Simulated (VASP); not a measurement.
# Ag3Au (Pm-3m) in VASP: a series of runs

Ag3Au is run at these levels: r2SCAN; tasks: single point.

Everything below comes from runs of VASP 6.6.1. Logs are shortened: lines on timing, memory, paths and dates and some standing lists are left out, and cuts for length are marked.

## Step 1: The cell of the first run

Symmetry: Pm-3m, No. 221, cubic system. Conventional cell: a = 3.969 Å, b = 3.969 Å, c = 3.969 Å, α = 90.00°, β = 90.00°, γ = 90.00°. Within 3.7 Å of Ag (site symmetry 4/mmm) lie 8 Ag at 2.81 Å and 4 Au at 2.81 Å. Au (site symmetry m-3m) has 12 Ag at 2.81 Å within 3.7 Å.

## Step 2: Single point, r2SCAN

Contents of POSCAR:

```
Ag3Au
1.0
    3.9692166506      0.0000000000      0.0000000000
    0.0000000000      3.9692166506      0.0000000000
    0.0000000000      0.0000000000      3.9692166506
Ag Au
3 1
Direct
    0.5000000000      0.0000000000      0.5000000000
    0.0000000000      0.5000000000      0.5000000000
    0.5000000000      0.5000000000      0.0000000000
    0.0000000000      0.0000000000      0.0000000000
```

Contents of INCAR.step1:

```
  PREC = Accurate
  ENCUT = 520
  ISMEAR = 1
  SIGMA = 0.1
  LREAL = False
  LASPH = True
  NELM = 60
  NBANDS = 30
  GGA = PE
  ALGO = Normal
  EDIFF = 1E-4
  LWAVE = True
  LCHARG = False
```

Contents of INCAR.step2:

```
  PREC = Accurate
  ENCUT = 520
  EDIFF = 1E-7
  ISMEAR = 1
  SIGMA = 0.1
  LREAL = False
  LASPH = True
  NELM = 60
  ALGO = Normal
  ISIF = 2
  LWAVE = False
  LCHARG = False
  METAGGA = R2SCAN
  LMIXTAU = True
  NBANDS = 30
  ISTART = 1
```

Contents of KPOINTS:

```
Automatic mesh
0
Gamma
  6 6 6
```

Potentials or basis: VASP PAW PBE potentials, release 64 (Ag, Au).

Run with:

```
> cat potpaw_PBE.64/Ag/POTCAR potpaw_PBE.64/Au/POTCAR > POTCAR
> cp INCAR.step1 INCAR
> mpirun -np 1 vasp_std > vasp.out
> cp INCAR.step2 INCAR
> mpirun -np 1 vasp_std > vasp.out
```

OUTCAR:

```text
PREC = Accurate
   ENCUT = 520
   EDIFF = 1E-7
   ISMEAR = 1
   LREAL = False
   LASPH = True
   NELM = 60
   ISIF = 2
   METAGGA = R2SCAN
   ISTART = 1

 ion  position               nearest neighbor table
   1  0.500  0.000  0.500-   2 2.81   3 2.81   4 2.81   3 2.81   4 2.81   2 2.81   3 2.81   3 2.81
                             2 2.81   4 2.81   4 2.81   2 2.81
   2  0.000  0.500  0.500-   1 2.81   3 2.81   4 2.81   3 2.81   4 2.81   1 2.81   4 2.81   4 2.81
                             1 2.81   3 2.81   3 2.81   1 2.81
   3  0.500  0.500  0.000-   1 2.81   2 2.81   4 2.81   1 2.81   2 2.81   1 2.81   4 2.81   1 2.81
                             2 2.81   4 2.81   2 2.81   4 2.81
   4  0.000  0.000  0.000-   1 2.81   2 2.81   3 2.81   1 2.81   2 2.81   2 2.81   3 2.81   2 2.81
                             1 2.81   3 2.81   1 2.81   3 2.81

  LATTYP: Found a simple cubic cell.
 ALAT       =     3.9692166506

  Lattice vectors:

 A1 = (   3.9692166506,   0.0000000000,   0.0000000000)
 A2 = (   0.0000000000,   3.9692166506,   0.0000000000)
 A3 = (   0.0000000000,   0.0000000000,   3.9692166506)

Analysis of symmetry for initial positions (statically):
=====================================================================
 Subroutine PRICEL returns:
 Original cell was already a primitive cell.

 Routine SETGRP: Setting up the symmetry group for a
 simple cubic supercell.

 Subroutine GETGRP returns: Found 48 space group operations
 (whereof 48 operations were pure point group operations)
 out of a pool of 48 trial point group operations.

The static configuration has the point symmetry O_h .

Analysis of symmetry for dynamics (positions and initial velocities):
=====================================================================
 Subroutine PRICEL returns:
 Original cell was already a primitive cell.

 Routine SETGRP: Setting up the symmetry group for a
 simple cubic supercell.

 Subroutine GETGRP returns: Found 48 space group operations
 (whereof 48 operations were pure point group operations)
 out of a pool of 48 trial point group operations.

The dynamic configuration has the point symmetry O_h .

 Subroutine INISYM returns: Found 48 space group operations
 (whereof 48 operations are pure point group operations),
 and found     1 'primitive' translations
[... 89 lines left out ...]
   LNONCOLLINEAR =      F non collinear calculations
   LSORBIT =      F    spin-orbit coupling
   LASPH  =      T    aspherical Exc in radial PAW
   ENCUT  =  520.0 eV  38.22 Ry    6.18 a.u.   7.38  7.38  7.38*2*pi/ulx,y,z
   NELM   =     60;   NELMIN=  2; NELMDL=  0     # of ELM steps
   EDIFF  = 0.1E-06   stopping-criterion for ELM
   LREAL  =      F    real-space projection
   EDIFFG = 0.1E-05   stopping-criterion for IOM
   NSW    =      0    number of steps for IOM
   IBRION =     -1    ionic relax: 0-MD 1-quasi-New 2-CG
   NFREE  =      0    steps in history (QN), initial steepest desc. (CG)
   ISIF   =      2    stress and relaxation
   ISYM   =      2    0-nonsym 1-usesym 2-fastsym
   POTIM  = 0.5000    time-step for ionic-motion
   TEBEG  =    0.0;   TEEND  =   0.0 temperature during run
   PSTRESS=    0.0 pullay stress
   NELECT =      44.0000    total number of electrons
   NUPDOWN=      -1.0000    fix difference up-down
   EMIN   =  10.00;   EMAX   =-10.00  energy-range for DOS
   EFERMI =   0.00;   METHOD = LEGACY
   ISMEAR =     1;   SIGMA  =   0.10  broadening in eV -4-tet -1-fermi 0-gaus
   EFERMI_NEDOS =   21; number of points for ismear=-14 and -15
   IALGO  =     38    algorithm
   IMIX   =      4    mixing-type and parameters
     AMIX     =   0.40;   BMIX     =  1.00
     AMIX_MAG =   1.60;   BMIX_MAG =  1.00
  volume/ion in A,a.u.               =      15.63       105.50
  Fermi-wavevector in a.u.,A,eV,Ry     =   1.456088  2.751607 28.846962  2.120192
  Thomas-Fermi vector in A             =   2.573047
   LORBIT       =      0    0 simple, 1 ext, 2 COOP (PROOUT), +10 PAW based schemes
   METAGGA = R2SCAN    functional components
   LHFCALC =     F    Hartree Fock is set to
   AEXX    =    0.0000 exact exchange contribution
   IVDW    =     0    specifies the selected vdW correction
   LEPSILON=     F    determine dielectric tensor
   LRPA    =     F    only Hartree local field effects (RPA)
 non-spin polarized calculation
 Methfessel and Paxton  Order N= 1 SIGMA  =   0.10
  energy-cutoff  :      520.00
  volume of cell :       62.53
 maximum number of plane-waves:      1743
 NGX is ok and might be reduce to    30
   NGX = 15   NGY = 15   NGZ = 15

 number of electron      44.0000007 magnetization

 Free energy of the ion-electron system (eV)
  ---------------------------------------------------
  ext. energy  EPLUGINS =         0.00000000
  ---------------------------------------------------
  free energy    TOTEN  =      -114.55327804 eV

  energy without entropy =     -114.54776302  energy(sigma->0) =     -114.55143970

 E-fermi :   9.9940     XC(G=0): -13.7473

 val. band max:        9.8057148417   @ k =   0.3333   0.3333   0.0000
 cond. band min:      10.0093297346   @ k =   0.3333   0.3333   0.1667
 fundamental gap:      0.2036148929
 Fermi energy:         9.9939840914

 k-point     1 :       0.0000    0.0000    0.0000
  band No.  band energies     occupation
      1       0.6147      2.00000
      2       2.3677      2.00000
      3       2.3677      2.00000
      4       2.4346      2.00000
      5       2.5658      2.00000
      6       2.5658      2.00000
[... 649 lines left out ...]
     29      25.6903      0.00000
     30      25.6914      0.00000

------------------------ aborting loop because EDIFF is reached ----------------------------------------

  FORCE on cell =-STRESS in cart. coord.  units (eV):
  Direction    XX          YY          ZZ          XY          YZ          ZX
  --------------------------------------------------------------------------------------
  -------------------------------------------------------------------------------------
  Total        6.3238025      6.3238025      6.3238025     -0.0000000      0.0000000     -0.0000000
  in kB      162.0221772    162.0221772    162.0221772     -0.0000000      0.0000000     -0.0000000
  external PRESSURE =     162.0221772 kB  Pullay stress =       0.0000000 kB

 VOLUME and BASIS-vectors are now :
 -----------------------------------------------------------------------------
  energy-cutoff  :      520.00
  volume of cell :       62.53
      direct lattice vectors                 reciprocal lattice vectors
     3.969216651  0.000000000  0.000000000     0.251938881  0.000000000  0.000000000
     0.000000000  3.969216651  0.000000000     0.000000000  0.251938881  0.000000000
     0.000000000  0.000000000  3.969216651     0.000000000  0.000000000  0.251938881

 POSITION                                       TOTAL-FORCE (eV/Angst)
 -----------------------------------------------------------------------------------
      1.98461      0.00000      1.98461         0.000000      0.000000      0.000000
      0.00000      1.98461      1.98461         0.000000      0.000000      0.000000
      1.98461      1.98461      0.00000         0.000000      0.000000      0.000000
      0.00000      0.00000      0.00000         0.000000      0.000000      0.000000
 -----------------------------------------------------------------------------------
    total drift:                                0.000000      0.000000     -0.000000

  FREE ENERGIE OF THE ION-ELECTRON SYSTEM (eV)
  ---------------------------------------------------
  free  energy   TOTEN  =      -114.5532780396 eV

  energy  without entropy=     -114.5477630178  energy(sigma->0) =     -114.55143970
```

OUTCAR.step1:

```text
PREC = Accurate
   ENCUT = 520
   ISMEAR = 1
   LREAL = False
   LASPH = True
[... 885 lines left out ...]
      1.98461      0.00000      1.98461         0.000000      0.000000      0.000000
      0.00000      1.98461      1.98461         0.000000      0.000000      0.000000
      1.98461      1.98461      0.00000         0.000000      0.000000      0.000000
      0.00000      0.00000      0.00000         0.000000      0.000000      0.000000
 -----------------------------------------------------------------------------------
    total drift:                                0.000000      0.000000     -0.000000

  FREE ENERGIE OF THE ION-ELECTRON SYSTEM (eV)
  ---------------------------------------------------
  free  energy   TOTEN  =       -11.0642990391 eV

  energy  without entropy=      -11.0593202497  energy(sigma->0) =      -11.06263944
```

OSZICAR.step1:

```text
N       E                     dE             d eps       ncg     rms          rms(c)
DAV:   1     0.307523186602E+03    0.30752E+03   -0.23155E+04  1208   0.148E+03
DAV:   2    -0.493362500266E+01   -0.31246E+03   -0.29716E+03  1260   0.344E+02
DAV:   3    -0.121552199624E+02   -0.72216E+01   -0.71791E+01  1356   0.581E+01
DAV:   4    -0.121870169312E+02   -0.31797E-01   -0.31793E-01  1296   0.388E+00
DAV:   5    -0.121873132258E+02   -0.29629E-03   -0.29629E-03  1356   0.399E-01    0.156E+01
DAV:   6    -0.111438547183E+02    0.10435E+01   -0.25218E+00  1296   0.129E+01    0.961E+00
DAV:   7    -0.110770521106E+02    0.66803E-01   -0.11705E-01  1314   0.300E+00    0.454E+00
DAV:   8    -0.110646272113E+02    0.12425E-01   -0.12991E-02  1290   0.121E+00    0.303E-01
DAV:   9    -0.110642709048E+02    0.35631E-03   -0.10010E-03  1330   0.495E-01    0.938E-02
DAV:  10    -0.110642990391E+02   -0.28134E-04   -0.18837E-04   920   0.919E-02
   1 F= -.11064299E+02 E0= -.11062639E+02  d E =-.497879E-02
```

It took 58 s on 1 thread of Intel Xeon 6975P-C (Granite Rapids), shared host; peak memory 0.18 GiB.

What came out:

| Property | Result |
| --- | --- |
| Free energy | -114.5533 eV |
| Pressure | 16.2 GPa |
| Band gap on the k mesh | zero (bands 22 and 23 overlap by 2.24 eV) |

Caveat: the PAW data sets were made with another functional, which shifts forces and pressure a little; spin-orbit coupling is left out, which moves the levels of the heavy elements.

## Step 3: Single point, r2SCAN

This run uses another cell than the first one, of 16.07 Å³/atom.

Contents of POSCAR:

```
Ag3Au
1.0
    4.0056335165      0.0000000000      0.0000000000
    0.0000000000      4.0056335165      0.0000000000
    0.0000000000      0.0000000000      4.0056335165
Ag Au
3 1
Direct
    0.5000000000      0.0000000000      0.5000000000
    0.0000000000      0.5000000000      0.5000000000
    0.5000000000      0.5000000000      0.0000000000
    0.0000000000      0.0000000000      0.0000000000
```

Contents of INCAR.step1:

```
ALGO = Normal ; EDIFF = 1E-4
ENCUT = 520 ; GGA = PE
ISMEAR = 1 ; LASPH = T
LCHARG = F ; LREAL = F
LWAVE = T ; NBANDS = 30
NELM = 60 ; PREC = Accurate
SIGMA = 0.1
```

Contents of INCAR.step2:

```
ALGO = Normal ; EDIFF = 1E-6
ENCUT = 520 ; ISIF = 2
ISMEAR = 1 ; ISTART = 1
LASPH = T ; LCHARG = F
LMIXTAU = T ; LREAL = F
LWAVE = F ; METAGGA = R2SCAN
NBANDS = 30 ; NELM = 60
PREC = Accurate ; SIGMA = 0.1
```

Contents of KPOINTS:

```
k-points
0
Gamma
  6 6 6
```

Potentials or basis: VASP PAW PBE potentials, release 64 (Ag, Au).

Run with:

```
> cat potpaw_PBE.64/Ag/POTCAR potpaw_PBE.64/Au/POTCAR > POTCAR
> cp INCAR.step1 INCAR
> mpirun -np 1 vasp_std > vasp.out
> cp INCAR.step2 INCAR
> mpirun -np 1 vasp_std > vasp.out
```

OUTCAR:

```text
EDIFF = 1E-6
   ENCUT = 520
   ISIF = 2
   ISMEAR = 1
   ISTART = 1
   LASPH = T
   LREAL = F
   METAGGA = R2SCAN
   NELM = 60
   PREC = Accurate

 ion  position               nearest neighbor table
   1  0.500  0.000  0.500-   2 2.83   3 2.83   4 2.83   3 2.83   4 2.83   2 2.83   3 2.83   3 2.83
                             2 2.83   4 2.83   4 2.83   2 2.83
   2  0.000  0.500  0.500-   1 2.83   3 2.83   4 2.83   3 2.83   4 2.83   1 2.83   4 2.83   4 2.83
                             1 2.83   3 2.83   3 2.83   1 2.83
   3  0.500  0.500  0.000-   1 2.83   2 2.83   4 2.83   1 2.83   2 2.83   1 2.83   4 2.83   1 2.83
[... 858 lines left out ...]
  --------------------------------------------------------------------------------------
  -------------------------------------------------------------------------------------
  Total        4.4091398      4.4091398      4.4091398     -0.0000000     -0.0000000     -0.0000000
  in kB      109.9134441    109.9134441    109.9134441     -0.0000000     -0.0000000     -0.0000000
  external PRESSURE =     109.9134441 kB  Pullay stress =       0.0000000 kB

 VOLUME and BASIS-vectors are now :
 -----------------------------------------------------------------------------
  energy-cutoff  :      520.00
  volume of cell :       64.27
      direct lattice vectors                 reciprocal lattice vectors
     4.005633516  0.000000000  0.000000000     0.249648400  0.000000000  0.000000000
     0.000000000  4.005633516  0.000000000     0.000000000  0.249648400  0.000000000
     0.000000000  0.000000000  4.005633516     0.000000000  0.000000000  0.249648400

 POSITION                                       TOTAL-FORCE (eV/Angst)
 -----------------------------------------------------------------------------------
      2.00282      0.00000      2.00282         0.000000      0.000000      0.000000
      0.00000      2.00282      2.00282         0.000000      0.000000      0.000000
      2.00282      2.00282      0.00000         0.000000      0.000000      0.000000
      0.00000      0.00000      0.00000         0.000000      0.000000      0.000000
 -----------------------------------------------------------------------------------
    total drift:                                0.000000      0.000000     -0.000000

  FREE ENERGIE OF THE ION-ELECTRON SYSTEM (eV)
  ---------------------------------------------------
  free  energy   TOTEN  =      -114.7007460532 eV

  energy  without entropy=     -114.6955396775  energy(sigma->0) =     -114.69901059
```

OSZICAR.step1:

```text
N       E                     dE             d eps       ncg     rms          rms(c)
DAV:   1     0.306009500420E+03    0.30601E+03   -0.23022E+04  1200   0.147E+03
DAV:   2    -0.551765777231E+01   -0.31153E+03   -0.29683E+03  1254   0.342E+02
DAV:   3    -0.123193221934E+02   -0.68017E+01   -0.67649E+01  1350   0.561E+01
DAV:   4    -0.123494329276E+02   -0.30111E-01   -0.30107E-01  1266   0.371E+00
DAV:   5    -0.123497069735E+02   -0.27405E-03   -0.27404E-03  1356   0.383E-01    0.144E+01
DAV:   6    -0.113169079948E+02    0.10328E+01   -0.25838E+00  1290   0.129E+01    0.897E+00
DAV:   7    -0.112581927622E+02    0.58715E-01   -0.10146E-01  1326   0.280E+00    0.443E+00
DAV:   8    -0.112463294267E+02    0.11863E-01   -0.11780E-02  1302   0.116E+00    0.298E-01
DAV:   9    -0.112459693230E+02    0.36010E-03   -0.10089E-03  1312   0.499E-01    0.921E-02
DAV:  10    -0.112459985623E+02   -0.29239E-04   -0.19922E-04   958   0.938E-02
   1 F= -.11245999E+02 E0= -.11244225E+02  d E =-.532036E-02
```

Wall time 61 s (1 thread of Intel Xeon 6975P-C (Granite Rapids), shared host); peak memory 0.18 GiB.

What came out:

- Free energy: -114.7007 eV
- Pressure: 11.0 GPa
- Band gap on the k mesh: zero (bands 22 and 23 overlap by 2.18 eV)

Caveat: the PAW data sets were made with another functional, which shifts forces and pressure a little; spin-orbit coupling is left out, which moves the levels of the heavy elements.

## Step 4: Single point, r2SCAN

This run uses another cell than the first one, of 16.50 Å³/atom.

Contents of POSCAR:

```
Ag3Au
1.0
    4.0413999939      0.0000000000      0.0000000000
    0.0000000000      4.0413999939      0.0000000000
    0.0000000000      0.0000000000      4.0413999939
Ag Au
3 1
Direct
    0.5000000000      0.0000000000      0.5000000000
    0.0000000000      0.5000000000      0.5000000000
    0.5000000000      0.5000000000      0.0000000000
    0.0000000000      0.0000000000      0.0000000000
```

Contents of INCAR.step1:

```
  PREC = Accurate
  ENCUT = 520
  ISMEAR = 1
  SIGMA = 0.1
  LREAL = False
  LASPH = True
  NELM = 100
  NBANDS = 30
  GGA = PE
  ALGO = Normal
  EDIFF = 1E-4
  LWAVE = True
  LCHARG = False
```

Contents of INCAR.step2:

```
  PREC = Accurate
  ENCUT = 520
  EDIFF = 1E-6
  ISMEAR = 1
  SIGMA = 0.1
  LREAL = False
  LASPH = True
  NELM = 100
  ALGO = Normal
  ISIF = 2
  LWAVE = False
  LCHARG = False
  METAGGA = R2SCAN
  LMIXTAU = True
  NBANDS = 30
  ISTART = 1
```

Contents of KPOINTS:

```
Automatic mesh
0
Gamma
  6 6 6
```

Run with:

```
> cat potpaw_PBE.64/Ag/POTCAR potpaw_PBE.64/Au/POTCAR > POTCAR
> cp INCAR.step1 INCAR
> mpirun -np 1 vasp_std > vasp.out
> cp INCAR.step2 INCAR
> mpirun -np 1 vasp_std > vasp.out
```

It took 64 s on 1 thread of Intel Xeon 6975P-C (Granite Rapids), shared host; peak memory 0.19 GiB.

It converged, with:

```
Free energy            : -114.7962 eV
Pressure               : 6.6 GPa
Band gap on the k mesh : zero (bands 22 and 23 overlap by 2.20 eV)
```

Levels at points of the mesh, in eV from the Fermi level:
```csv
k point,band 18,band 19,band 20,band 21,band 22,band 23,band 24,band 25,band 26,band 27
"(0.00, 0.00, 0.00)",-2.89,-2.44,-2.44,-2.44,1.57,1.57,1.57,5.86,7.83,7.83
"(0.50, 0.00, 0.00)",-3.82,-3.74,-3.33,-3.04,-2.44,6.15,6.15,6.49,6.77,6.77
"(0.50, 0.50, 0.00)",-4.10,-3.79,-3.79,-1.02,-0.63,-0.63,0.11,9.48,9.64,9.81
"(0.50, 0.50, 0.50)",-2.87,-2.81,-2.81,-0.56,-0.56,-0.56,-0.45,2.10,4.41,4.41
```

Caveat: the PAW data sets were made with another functional, which shifts forces and pressure a little; spin-orbit coupling is left out, which moves the levels of the heavy elements.

## Step 5: Single point, r2SCAN

This run uses another cell than the first one, of 16.94 Å³/atom.

Contents of POSCAR:

```
Ag3Au
1.0
    4.0765443666      0.0000000000      0.0000000000
    0.0000000000      4.0765443666      0.0000000000
    0.0000000000      0.0000000000      4.0765443666
Ag Au
3 1
Direct
    0.5000000000      0.0000000000      0.5000000000
    0.0000000000      0.5000000000      0.5000000000
    0.5000000000      0.5000000000      0.0000000000
    0.0000000000      0.0000000000      0.0000000000
```

Contents of INCAR.step1:

```
SYSTEM = Ag3Au
PREC = Accurate
ENCUT = 520
ISMEAR = 1
SIGMA = 0.1
LREAL = .FALSE.
LASPH = .TRUE.
NELM = 60
NBANDS = 30
GGA = PE
ALGO = Normal
EDIFF = 1E-4
LWAVE = .TRUE.
LCHARG = .FALSE.
```

Contents of INCAR.step2:

```
SYSTEM = Ag3Au
PREC = Accurate
ENCUT = 520
EDIFF = 1E-6
ISMEAR = 1
SIGMA = 0.1
LREAL = .FALSE.
LASPH = .TRUE.
NELM = 60
ALGO = Normal
ISIF = 2
LWAVE = .FALSE.
LCHARG = .FALSE.
METAGGA = R2SCAN
LMIXTAU = .TRUE.
NBANDS = 30
ISTART = 1
```

Contents of KPOINTS:

```
Automatic mesh
0
G
  6 6 6
  0 0 0
```

Run with:

```
> cat potpaw_PBE.64/Ag/POTCAR potpaw_PBE.64/Au/POTCAR > POTCAR
> cp INCAR.step1 INCAR
> mpirun -np 1 vasp_std > vasp.out
> cp INCAR.step2 INCAR
> mpirun -np 1 vasp_std > vasp.out
```

Run time: 61 s. Hardware: 1 thread of Intel Xeon 6975P-C (Granite Rapids), shared host; peak memory 0.19 GiB.

The run converged. Its results:

* Free energy: -114.8479 eV
* Pressure: 2.9 GPa
* Band gap on the k mesh: zero (bands 22 and 23 overlap by 2.25 eV)

Levels at points of the mesh, in eV from the Fermi level:
| k point | band 20 | band 21 | band 22 | band 23 | band 24 | band 25 |
| --- | --- | --- | --- | --- | --- | --- |
| (0.00, 0.00, 0.00) | -2.42 | -2.42 | 1.62 | 1.62 | 1.62 | 5.66 |
| (0.50, 0.00, 0.00) | -3.28 | -3.02 | -2.43 | 6.06 | 6.06 | 6.32 |
| (0.50, 0.50, 0.00) | -3.72 | -1.03 | -0.63 | -0.63 | 0.10 | 9.30 |
| (0.50, 0.50, 0.50) | -2.78 | -0.45 | -0.45 | -0.45 | -0.35 | 1.98 |

Caveat: the PAW data sets were made with another functional, which shifts forces and pressure a little; spin-orbit coupling is left out, which moves the levels of the heavy elements.

(Continued in part 2 of 2.)
